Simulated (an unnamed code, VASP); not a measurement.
# NiSe2 (Penroseite): VASP beside the unnamed code, part 2 of 2

Aim: how closely do two programs agree when they are given the same cell, functional and k mesh? The cell is taken from a series of runs on this material, whose earlier steps may have relaxed, scaled, displaced or heated it; both programs get it as it stands.

VASP 6.6.1 and the unnamed code.

So far: Set-up; VASP: relaxation of cell and atoms, PBE.

## Step 3: unnamed code: relaxation of cell and atoms, PBE

Level of this step: the unnamed code beside VASP: Kohn-Sham DFT, plane waves, PBE (unnamed code).

The unnamed code runs on its default PAW (the set named soft_2) files.

The same cell, functional, mesh and smearing now go to the unnamed code, which takes its cutoff from its data sets.

Input file input.yaml:

```yaml
crystal:
  lattice:
    - [5.9629, 0.0, 0.0]
    - [0.0, 5.9629, 0.0]
    - [0.0, 0.0, 5.9629]
  atoms:
    - { symbol: Se, position: [0.383, 0.117, 0.883] }
    - { symbol: Se, position: [0.117, 0.883, 0.383] }
    - { symbol: Se, position: [0.883, 0.383, 0.117] }
    - { symbol: Se, position: [0.617, 0.617, 0.617] }
    - { symbol: Se, position: [0.617, 0.883, 0.117] }
    - { symbol: Se, position: [0.883, 0.117, 0.617] }
    - { symbol: Se, position: [0.117, 0.617, 0.883] }
    - { symbol: Se, position: [0.383, 0.383, 0.383] }
    - { symbol: Ni, position: [0.0, 0.5, 0.5] }
    - { symbol: Ni, position: [0.5, 0.5, 0.0] }
    - { symbol: Ni, position: [0.5, 0.0, 0.5] }
    - { symbol: Ni, position: [0.0, 0.0, 0.0] }
kpoints:
  mp_grid: { grid: [8, 8, 8] }
scf:
  occupations: { method: fermi_dirac, width: 0.08 }
hamiltonian:
  xc: pbe
  pseudopotentials: { kind: paw }
output:
  forces: true
relax:
  f_tol: 0.01
  max_steps: 50
  cell: {}
```

Command:

```bash
> dft run input.yaml --threads 4 --pin off --max-ram 8192MiB --backend cpu --events-out ev --progress --plain --runs-dir out
```

Numbers of over 12 decimals in the logs are rounded to 6 here.

Output:

```text
Engine: dft, aarch64-unknown-linux-gnu
Pseudopotentials: kind: paw
Pseudopotential: Se, paw, valence charge 16, recommended cutoff 420 eV (normal), Se.paw
Pseudopotential: Ni, paw, valence charge 18, recommended cutoff 420 eV (normal), Ni.paw
Functional definition: PBE
  parameter kappa = 0.804
  parameter beta = 0.066725
  exchange = pbe_x(kappa = kappa, mu = beta*pi^2/3)
  correlation = pbe_c(beta = beta)
Crystal: 12 atoms, lattice volume = 212.018 Å³
Basis set: ecut = 420 eV, 4139 PW (Γ), exchange–correlation on 80×80×80 points (8 copies of the dense FFT grid, shifted against one another)
Bands: 120, of which v1, the nominal top of the filled ones, is band 100 counted from 1 (99 counted from 0)
Symmetry: 24 space group operations
Space group: Pa-3 (ITA 205), of the structure as read, at distance tolerance 6.0e-5 Å
k-points: 45 of 512
Non-local potential: Se, projectors of the file, l = 0: 2, l = 1: 2, l = 2: 3, l = 3: 1
Non-local potential: Ni, projectors of the file, l = 0: 3, l = 1: 2, l = 2: 3, l = 3: 1
PAW form: soft (Blöchl's): semilocal exchange-correlation on the pseudo side does not see the compensation charge
PAW one-centre angular grid: Se, 590 points (default); XC on 64 Gauss nodes
PAW one-centre angular grid: Ni, 590 points (default); XC on 64 Gauss nodes
Initial density: superposition of atomic densities (neutral atoms: chi_scale 0, normalization atom), corrected by the library's trained network
Initial wavefunctions: pseudopotential atomic-orbital guess
Functional: x = pbe(κ = 0.804, μ = 0.219515), c = pbe(β = 0.066725)
SCF iter   1: F=—  HF=-67114.292989 eV  |F-HF|=—  |Δ(HF+E_count)|=         —  Δρ=2.33e-3  dr2=6.11e-3  ethr=1.77e-3  ⟨swp⟩=5.6  Hψ=18577  notcnv=0  defer=69
preconditioner: auto → Kerker (q_TF=auto, 2.702 Å⁻¹)  [metal: Δε(μ)=0.013 eV  Ē_g=9.185 eV  σ=0.080 eV  W_gap=0.04  n_scr=80 (ndim 8)  ℏωp=23.9 eV  f_vac=0.000  D(μ)=7.74/eV (n_scr^D=56)]
SCF iter   2: F=—  HF=-67114.294777 eV  |F-HF|=—  |Δ(HF+E_count)|=   1.79e-3  Δρ=1.20e-3  dr2=1.58e-3  ethr=3.06e-6  ⟨swp⟩=2.0  Hψ=9552  notcnv=0  defer=127
SCF iter   3: F=—  HF=-67114.295262 eV  |F-HF|=—  |Δ(HF+E_count)|=   4.85e-4  Δρ=2.11e-4  dr2=8.43e-5  ethr=7.89e-7  ⟨swp⟩=2.0  Hψ=6701  notcnv=0  defer=127
SCF iter   4: F=—  HF=-67114.295182 eV  |F-HF|=—  |Δ(HF+E_count)|=   8.03e-5  Δρ=7.10e-5  dr2=1.33e-5  ethr=4.21e-8  ⟨swp⟩=2.0  Hψ=8913  notcnv=0  defer=127
SCF iter   5: F=—  HF=-67114.295182 eV  |F-HF|=—  |Δ(HF+E_count)|=   6.00e-7  Δρ=3.33e-5  dr2=2.98e-6  ethr=6.63e-9  ⟨swp⟩=2.0  Hψ=8899  notcnv=0  defer=127
SCF iter   6: F=—  HF=-67114.295182 eV  |F-HF|=—  |Δ(HF+E_count)|=   1.85e-7  Δρ=1.72e-5  dr2=4.89e-7  ethr=1.49e-9  ⟨swp⟩=2.0  Hψ=8895  notcnv=0  defer=127
SCF iter   7: F=-67114.295183 eV  HF=-67114.295183 eV  |F-HF|=4.62e-8  |Δ(HF+E_count)|=   3.35e-7  Δρ=5.22e-6  dr2=3.94e-8  ethr=5.00e-11  ⟨swp⟩=4.5  Hψ=19202  notcnv=0
SCF 1 converged in 7 iterations: F = -67114.295183 eV  dr2 = 3.94e-8
  greatest PAW one-centre occupation: 1.001 electrons in one spin orbital (limit 2), on the Ni atom at site 10 (counted from 0), in its partial waves of l = 1
relax step   1: F+E_penalty+E_count = -67114.29518266 eV  Δ(F+E_penalty+E_count) = +0.000e0 eV  max|allowed force component| = 2.381e-1 eV/Å  Δτ_max = 0.0000 Å  P = +0.516 GPa  Ω = 212.018 Å³  (7 SCF iters, dr2 threshold 1.00e-7 eV, accepted)
[...]
relax step   4: F+E_penalty+E_count = -67114.37725496 eV  Δ(F+E_penalty+E_count) = -4.814e-3 eV  max|allowed force component| = 1.200e-3 eV/Å  Δτ_max = 0.0108 Å  P = -0.148 GPa  Ω = 210.290 Å³  energy of the carried Pulay correction = +2.523e-4 eV  (6 SCF iters, dr2 threshold 9.24e-7 eV, accepted)
[...]
relax step   5: F+E_penalty+E_count = -67114.37749748 eV  Δ(F+E_penalty+E_count) = -2.425e-4 eV  max|allowed force component| = 3.030e-4 eV/Å  Δτ_max = 0.0014 Å  P = -0.005 GPa  Ω = 209.925 Å³  energy of the carried Pulay correction = +3.060e-4 eV  (6 SCF iters, dr2 threshold 5.45e-8 eV, accepted)
[...]
relax step   6: F+E_penalty+E_count = -67114.37718707 eV  Δ(F+E_penalty+E_count) = +3.104e-4 eV  max|allowed force component| = 3.205e-4 eV/Å  Δτ_max = 0.0000 Å  P = -0.004 GPa  Ω = 209.925 Å³  stress off target by 4.05e-3 GPa  SCF on the basis re-selected at this cell (its energy is not comparable with the rows above)  (6 SCF iters)
basis re-selected at this cell: Δ(F+E_penalty+E_count) = +3.104e-4 eV, ΔP = +0.001 GPa vs the last step (what re-selecting the basis moved, of the pressure what is left beyond the Pulay correction that the steps carried, after the strain that the cell walked since its last selection, with what the two solves' SCF thresholds leave and, on support functions, any second-order correction that the steps lacked; it is no m [...]
SCF converged after 6 iterations
Free energy (F): -67114.377187 eV
Harris-Foulkes:  -67114.377187 eV  (|F-HF|=8.73e-11)
Internal energy: -67114.210907 eV  (E = F + TS)
E sigma→0 (E₀):  -67114.294047 eV
Entropy (-TS):   -0.166280 eV (-13.857 meV/atom)
Fermi energy:    12.759686 eV
--- Per-component energies (eV) ---
  E_band       = -4150.222930
  E_kinetic    = 2073.224291
  E_local      = -33618.971289  (includes V_loc(G=0)·N_el)
  E_nonlocal   = -2194.052800
  E_hartree    = 15599.630572
  E_xc         = -1169.567485
  E_vxc        = -1219.036848  (∫ρ·V_xc dr)
  E_paw        = -21831.542675  (= ΣΔE_a)
  E_vpaw       = -390.644437  (= ΣTr[D̂ρ^β])
  E_aug_tail   = -0.002213  (compensation charges beyond the density's cutoff)
  E_ewald      = -25972.929308
  E_smearing   = -0.166280  (= −TS)
  E_closure    = -0.000000  (closes the sum)
  Σ components = -67114.377187   (vs F -67114.377187, Δ=0.00e0)
--- Forces (eV/Å), atoms counted from 1 ---
  atom   1  Se    -0.00032047     0.00032047    -0.00032047
  atom   2  Se     0.00032047    -0.00032047    -0.00032047
  atom   3  Se    -0.00032047    -0.00032047     0.00032047
  atom   4  Se     0.00032047     0.00032047     0.00032047
  atom   5  Se     0.00032047    -0.00032047     0.00032047
  atom   6  Se    -0.00032047     0.00032047     0.00032047
  atom   7  Se     0.00032047     0.00032047    -0.00032047
  atom   8  Se    -0.00032047    -0.00032047    -0.00032047
  atom   9  Ni     0.00000000    -0.00000000     0.00000000
  atom  10  Ni    -0.00000000    -0.00000000    -0.00000000
  atom  11  Ni     0.00000000     0.00000000     0.00000000
  atom  12  Ni     0.00000000     0.00000000     0.00000000
  max |Σ_I F_I| component: 5.20e-18 eV/Å
--- Stress (GPa, compression-positive) ---
       -0.004051       0.000000       0.000000
        0.000000      -0.004051       0.000000
        0.000000       0.000000      -0.004051
  P = ⅓ Tr σ = -0.0041 GPa (-0.041 kbar)
--- Relaxed structure (5 steps of the walk, 5 accepted, 1 SCFs on fresh bases) ---
  F+E_penalty+E_count = -67114.37718707 eV   max|allowed force component| = 3.205e-4 eV/Å   (the final SCF, on the basis selected at the relaxed cell)
  cell:  # Å, volume = 209.9251 Å³
    - [5.943215, 0, 0]
    - [0, 5.943215, 0.0]
    - [0, 0.0, 5.943215]
  atoms:
    - { symbol: Se, position: [0.377100, 0.122900, 0.877100] }
    - { symbol: Se, position: [0.122900, 0.877100, 0.377100] }
    - { symbol: Se, position: [0.877100, 0.377100, 0.122900] }
    - { symbol: Se, position: [0.622900, 0.622900, 0.622900] }
    - { symbol: Se, position: [0.622900, 0.877100, 0.122900] }
    - { symbol: Se, position: [0.877100, 0.122900, 0.622900] }
    - { symbol: Se, position: [0.122900, 0.622900, 0.877100] }
    - { symbol: Se, position: [0.377100, 0.377100, 0.377100] }
    - { symbol: Ni, position: [0, 0.500000, 0.500000] }
    - { symbol: Ni, position: [0.500000, 0.500000, 1.7424861761312028e-19] }
    - { symbol: Ni, position: [0.500000, 2.5303929688166153e-19, 0.500000] }
    - { symbol: Ni, position: [0, 2.5303929688166143e-19, 1.7424861761312028e-19] }
```

It took 77 s on 4 threads of Arm Neoverse V2, shared host; peak memory 1.3 GiB.

In the SCF lines HF is the Harris–Foulkes energy and dr2 the Hartree energy of the density residual, in eV; the loop may stop once dr2 is under the threshold and the program's other checks hold. Hψ counts applications of the Hamiltonian.

## Step 4: Side by side

Known differences besides the potentials themselves: the data sets hold 200 valence electrons in the unnamed code (on its default PAW (the set named soft_2) files) and 88 in VASP; the cutoff is 420 eV in the unnamed code and 600 eV in VASP; the unnamed code adds a Pulay correction to the stress that steers its cell, VASP none. Total energies have different zeros and are not compared.

Compared:

| quantity | unnamed code | VASP | difference |
| --- | --- | --- | --- |
| volume (Å³) | 209.93 | 210.42 | -0.24 % |
| edge a after relaxation, in the typed setting (Å) | 5.943 | 5.948 | -0.08 % |

## Step 5: What came out

```yaml
difference_in_volume_relaxation_of_cell_and_atoms_pbe: -0.24 %
```

In words: The difference in volume is -0.24 % (relaxation of cell and atoms, PBE), within the 1.2 % picked in this series as the mark of a large difference, as far as the stopping tolerances let one tell. The data sets hold unlike numbers of valence electrons (200 in the unnamed code and 88 in VASP), so part of the differences may come from the potentials. Such differences can come from data sets, numerical settings and the points named under the comparisons, not from the functional's error against experiment.

[Lines on the potential files, build, host, timing and source positions are cut from VASP's logs without a mark.]

[Logs are printed without paths, hosts, clocks, repeated set-up lines and the standing remarks that a program may print on its own settings, such as how far it seeks lower states.]

[Hosts, paths, dates, database ids (printed as entryN), source tags and the programs' standing remarks are cut or masked in the printed files.]

[VASP runs that did not converge can be left out without a line of their own.]
